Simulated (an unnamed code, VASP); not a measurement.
# TiO (P-62m) in two plane-wave programs

Aim: how closely do two programs agree when they are given the same cell, functional and k mesh? The cell is taken from a series of runs on this material, whose earlier steps may have relaxed, scaled, displaced or heated it; both programs get it as it stands.

Method: plane waves, with VASP 6.6.1 beside it; r2SCAN, in the unnamed code.

## (1) Starting point

Symmetry: P-62m, No. 189, hexagonal system. Conventional cell: a = 4.989 Å, b = 4.989 Å, c = 2.873 Å, α = 90.00°, β = 90.00°, γ = 120.00°. Nearest to Ti lie 6 O at 2.10 Å. Nearest to Ti lie 3 O at 1.97 Å. O has 5 Ti at 1.97 to 2.10 Å nearest. Farther neighbours and most contacts between anions are not listed.

Coordinates:

```cif
data_structure
_symmetry_space_group_name_H-M 'P-62m'
_symmetry_Int_Tables_number 189
_cell_length_a 4.9891
_cell_length_b 4.9891
_cell_length_c 2.8733
_cell_angle_alpha 90.000
_cell_angle_beta 90.000
_cell_angle_gamma 120.000
_cell_volume 61.94
loop_
_atom_site_label
_atom_site_type_symbol
_atom_site_symmetry_multiplicity
_atom_site_Wyckoff_symbol
_atom_site_fract_x
_atom_site_fract_y
_atom_site_fract_z
_atom_site_occupancy
Ti1 Ti 2 d 0.66667 0.33333 0.50000 1
Ti2 Ti 1 a 0.00000 0.00000 0.00000 1
O1 O 3 f 0.60556 0.60556 0.00000 1
```

## (2) the unnamed code: relaxation of cell and atoms, r2SCAN

The unnamed code runs on its default PAW (the set named soft_2) files.

The relaxed volume is the usual yardstick between codes: in a stiff, nearly cubic crystal its relative difference is about their pressure difference at one cell divided by the bulk modulus.

input.yaml

```yaml
crystal:
  lattice:
    - [4.9890878, 0.0, 0.0]
    - [-2.4945439, 4.3206768, 0.0]
    - [0.0, 0.0, 2.8733134]
  atoms:
    - { symbol: Ti, position: [0.66666667, 0.33333333, 0.5] }
    - { symbol: Ti, position: [0.33333333, 0.66666667, 0.5] }
    - { symbol: Ti, position: [0.0, 0.0, 0.0] }
    - { symbol: O, position: [0.60555924, 0.60555924, 0.0] }
    - { symbol: O, position: [0.39444076, 0.0, 0.0] }
    - { symbol: O, position: [0.0, 0.39444076, 0.0] }
basis:
  ecutwfc: 500
  xc_grid: 2
hamiltonian:
  xc: r2scan
kpoints:
  mp_grid: { grid: [9, 9, 13] }
scf:
  occupations: { method: fermi_dirac, width: 0.05 }
  max_iter: 150
output:
  forces: true
  stress: true
relax:
  f_tol: 0.01
  max_steps: 60
  cell: {}
checkpoint:
  write: "../r2scan.run"
  compress: false
  write_wavefunctions: false
  write_every: 100000
```

Command:

```console
dft run input.yaml --threads 1 --pin off --max-ram 2355MiB --backend cpu --events-out ev --progress --plain --runs-dir out
```

Numbers of over 12 decimals in the logs are rounded to 6 here.

Output:

```text
Engine: dft, aarch64-unknown-linux-gnu
Pseudopotentials: kind: paw
Pseudopotential: Ti, paw, valence charge 12, recommended cutoff 500 eV (meta_gga), Ti.paw
Pseudopotential: O, paw, valence charge 6, recommended cutoff 500 eV (meta_gga), O.paw
Functional definition: r2SCAN
  parameter k0 = 0.174
  parameter k1 = 0.065
  parameter a1 = 4.9479
  exchange = r2scan_x(k0 = k0, k1 = k1, a1 = a1)
  correlation = r2scan_c
Crystal: 6 atoms, lattice volume = 61.938 Å³
Basis set: ecut = 500 eV, 1565 PW (Γ), exchange–correlation on 80×80×48 points (8 copies of the dense FFT grid, shifted against one another)
Bands: 33, of which v1, the nominal top of the filled ones, is band 27 counted from 1 (26 counted from 0)
Symmetry: 12 space group operations
Space group: P-62m (ITA 189), of the structure as read, at distance tolerance 4.0e-5 Å
k-points: 84 of 1053 (time reversal used)
Non-local potential: Ti, projectors of the file, l = 0: 3, l = 1: 2, l = 2: 3, l = 3: 1
Non-local potential: O, projectors of the file, l = 0: 2, l = 1: 2, l = 2: 1
PAW form: soft (Blöchl's): semilocal exchange-correlation on the pseudo side does not see the compensation charge
PAW frozen core: Ti, regenerated for the run's functional (the file was generated under x = pbe(κ = 0.804, μ = 0.219515), c = pbe(β = 0.066725))
PAW frozen core: O, regenerated for the run's functional (the file was generated under x = pbe(κ = 0.804, μ = 0.219515), c = pbe(β = 0.066725))
PAW one-centre angular grid: Ti, 590 points (default); XC on 160 Gauss nodes
PAW one-centre angular grid: O, 302 points (default); XC on 160 Gauss nodes
Initial density: superposition of atomic densities (neutral atoms: chi_scale 0, normalization atom), corrected by the library's trained network
Initial wavefunctions: pseudopotential atomic-orbital guess
Functional: x = r2scan, c = r2scan; τ floored in thin density (d = 2e-4 eV/Å³)
SCF iter   1: F=—  HF=-9227.696561 eV  |F-HF|=—  |Δ(HF+E_count)|=         —  Δρ=2.53e-2  dr2=3.97e-1  dr2_τ=3.30e-1  ethr=1.77e-3  ⟨swp⟩=4.9  Hψ=10808  notcnv=0
preconditioner: auto → Kerker (q_TF=auto, 2.667 Å⁻¹)  [metal: Δε(μ)=0.088 eV  Ē_g=10.857 eV  σ=0.050 eV  W_gap=0.41  n_scr=26 (ndim 8)  ℏωp=25.8 eV  f_vac=0.000  D(μ)=0.38/eV (n_scr^D=0)]
SCF iter   2: F=—  HF=-9227.930094 eV  |F-HF|=—  |Δ(HF+E_count)|=   2.34e-1  Δρ=8.83e-3  dr2=3.38e-2  dr2_τ=8.01e-3  ethr=7.36e-4  ⟨swp⟩=3.2  Hψ=6071  notcnv=0
SCF iter   3: F=—  HF=-9227.933691 eV  |F-HF|=—  |Δ(HF+E_count)|=   3.60e-3  Δρ=4.68e-3  dr2=6.87e-3  dr2_τ=8.51e-4  ethr=6.25e-5  ⟨swp⟩=2.1  Hψ=4042  notcnv=0
SCF iter   4: F=—  HF=-9227.937304 eV  |F-HF|=—  |Δ(HF+E_count)|=   3.61e-3  Δρ=3.39e-3  dr2=1.32e-2  dr2_τ=5.78e-4  ethr=1.27e-5  ⟨swp⟩=2.3  Hψ=4808  notcnv=0
SCF iter   5: F=—  HF=-9227.936505 eV  |F-HF|=—  |Δ(HF+E_count)|=   7.99e-4  Δρ=5.88e-4  dr2=2.12e-4  dr2_τ=9.59e-6  ethr=1.27e-5  ⟨swp⟩=2.1  Hψ=3677  notcnv=0
SCF iter   6: F=—  HF=-9227.936578 eV  |F-HF|=—  |Δ(HF+E_count)|=   7.30e-5  Δρ=3.56e-4  dr2=7.51e-5  dr2_τ=4.92e-6  ethr=3.92e-7  ⟨swp⟩=2.0  Hψ=4037  notcnv=0
SCF iter   7: F=—  HF=-9227.936572 eV  |F-HF|=—  |Δ(HF+E_count)|=   6.08e-6  Δρ=9.59e-5  dr2=5.50e-6  dr2_τ=3.17e-7  ethr=1.39e-7  ⟨swp⟩=2.0  Hψ=3835  notcnv=0
SCF iter   8: F=—  HF=-9227.936574 eV  |F-HF|=—  |Δ(HF+E_count)|=   1.50e-6  Δρ=2.32e-5  dr2=3.65e-7  dr2_τ=1.67e-8  ethr=1.02e-8  ⟨swp⟩=2.0  Hψ=3818  notcnv=0
SCF iter   9: F=-9227.936574 eV  HF=-9227.936574 eV  |F-HF|=2.74e-9  |Δ(HF+E_count)|=   8.89e-8  Δρ=5.99e-6  dr2=2.60e-8  dr2_τ=7.53e-10  ethr=1.85e-10  ⟨swp⟩=4.2  Hψ=8690  notcnv=0
SCF 1 converged in 9 iterations: F = -9227.936574 eV  dr2 = 2.60e-8
  greatest PAW one-centre occupation: 1.003 electrons in one spin orbital (limit 2), on the Ti atom at site 1 (counted from 0), in its partial waves of l = 1
relax step   1: F+E_penalty+E_count = -9227.93657360 eV  Δ(F+E_penalty+E_count) = +0.000e0 eV  max|allowed force component| = 3.113e-2 eV/Å  Δτ_max = 0.0000 Å  P = -1.510 GPa  Ω = 61.938 Å³  (9 SCF iters, dr2 threshold 1.00e-7 eV, accepted)
[...]
relax step   3: F+E_penalty+E_count = -9227.93880231 eV  Δ(F+E_penalty+E_count) = -2.160e-4 eV  max|allowed force component| = 1.468e-3 eV/Å  Δτ_max = 0.0007 Å  P = +0.009 GPa  Ω = 61.543 Å³  energy of the carried Pulay correction = +3.371e-4 eV  (5 SCF iters, dr2 threshold 4.44e-7 eV, accepted)
[...]
relax step   4: F+E_penalty+E_count = -9227.93846428 eV  Δ(F+E_penalty+E_count) = +3.380e-4 eV  max|allowed force component| = 1.628e-3 eV/Å  Δτ_max = 0.0000 Å  P = +0.010 GPa  Ω = 61.543 Å³  stress off target by 5.64e-2 GPa  SCF on the basis re-selected at this cell (its energy is not comparable with the rows above)  (6 SCF iters)
[...]
relax step   5: F+E_penalty+E_count = -9227.93846453 eV  Δ(F+E_penalty+E_count) = -2.502e-7 eV  max|allowed force component| = 1.375e-3 eV/Å  Δτ_max = 0.0000 Å  P = +0.004 GPa  Ω = 61.545 Å³  energy of the carried Pulay correction = -1.796e-6 eV  (5 SCF iters, dr2 threshold 7.95e-9 eV, accepted)
[...]
relax step   6: F+E_penalty+E_count = -9227.93846366 eV  Δ(F+E_penalty+E_count) = +8.731e-7 eV  max|allowed force component| = 1.364e-3 eV/Å  Δτ_max = 0.0000 Å  P = +0.004 GPa  Ω = 61.545 Å³  stress off target by 6.71e-3 GPa  SCF on the basis re-selected at this cell (its energy is not comparable with the rows above)  (4 SCF iters)
basis re-selected at this cell: Δ(F+E_penalty+E_count) = +8.731e-7 eV, ΔP = -0.000 GPa vs the last step (what re-selecting the basis moved, of the pressure what is left beyond the Pulay correction that the steps carried, after the strain that the cell walked since its last selection, with what the two solves' SCF thresholds leave and, on support functions, any second-order correction that the steps lacked; it is no m [...]
SCF converged after 4 iterations
Free energy (F): -9227.938464 eV
Harris-Foulkes:  -9227.938464 eV  (|F-HF|=1.27e-11)
Internal energy: -9227.934468 eV  (E = F + TS)
E sigma→0 (E₀):  -9227.936466 eV
Entropy (-TS):   -0.003995 eV (-0.666 meV/atom)
Fermi energy:    16.191146 eV
--- Per-component energies (eV) ---
  E_band       = -412.656972
  E_kinetic    = 1358.617269
  E_local      = -2990.017467  (includes V_loc(G=0)·N_el)
  E_nonlocal   = 162.687025
  E_hartree    = 1190.967403
  E_xc         = -504.135104
  E_vxc        = -721.878804  (∫ρ·V_xc dr)
  E_paw        = -3650.633762  (= ΣΔE_a)
  E_vpaw       = -651.285655  (= ΣTr[D̂ρ^β])
  E_aug_tail   = 0.003272  (compensation charges beyond the density's cutoff)
  E_vtau       = 47.282510  (kinetic-family band-sum trace: ∫τ·v_τ [+ j·A + Jᵃ·Aᵃ] dr)
  E_ewald      = -4794.566912
  E_core_change = -0.856194  (= ΣΔE_core)
  E_smearing   = -0.003995  (= −TS)
  E_closure    = 0.000000  (closes the sum)
  Σ components = -9227.938464   (vs F -9227.938464, Δ=0.00e0)
--- Forces (eV/Å), atoms counted from 1 ---
  atom   1  Ti     0.00000000     0.00000000     0.00000000
  atom   2  Ti     0.00000000    -0.00000000     0.00000000
  atom   3  Ti    -0.00000000     0.00000000     0.00000000
  atom   4  O      0.00068213     0.00118149     0.00000000
  atom   5  O     -0.00136426    -0.00000000     0.00000000
  atom   6  O      0.00068213    -0.00118149     0.00000000
  max |Σ_I F_I| component: 1.11e-16 eV/Å
--- Stress (GPa, compression-positive) ---
        0.002439       0.000000       0.000000
        0.000000       0.002439       0.000000
        0.000000       0.000000       0.006710
  P = ⅓ Tr σ = 0.0039 GPa (0.039 kbar)
--- Relaxed structure (4 steps of the walk, 4 accepted, 2 SCFs on fresh bases) ---
  F+E_penalty+E_count = -9227.93846366 eV   max|allowed force component| = 1.364e-3 eV/Å   (the final SCF, on the basis selected at the relaxed cell)
  cell:  # Å, volume = 61.5446 Å³
    - [4.977862, 0.0, 0.0]
    - [-2.488931, 4.310955, 0.0]
    - [0.0, 0.0, 2.867966]
  atoms:
    - { symbol: Ti, position: [0.666667, 0.333333, 0.5] }
    - { symbol: Ti, position: [0.333333, 0.666667, 0.5] }
    - { symbol: Ti, position: [0, 0, 0.0] }
    - { symbol: O, position: [0.605663, 0.605663, 0.0] }
    - { symbol: O, position: [0.394337, 0, 0.0] }
    - { symbol: O, position: [0.0, 0.394337, 0.0] }
```

Elapsed: 5.7 min, on 1 thread of Arm Neoverse N1, shared host.

[end of part 1 of 2]

[Lines on the potential files, build, host, timing and source positions are cut from VASP's logs without a mark.]

[Logs are printed without paths, hosts, clocks, repeated set-up lines and the standing remarks that a program may print on its own settings, such as how far it seeks lower states.]

[Hosts, paths, dates, database ids (printed as entryN), source tags and the programs' standing remarks are cut or masked in the printed files.]

[VASP runs that did not converge can be left out without a line of their own.]
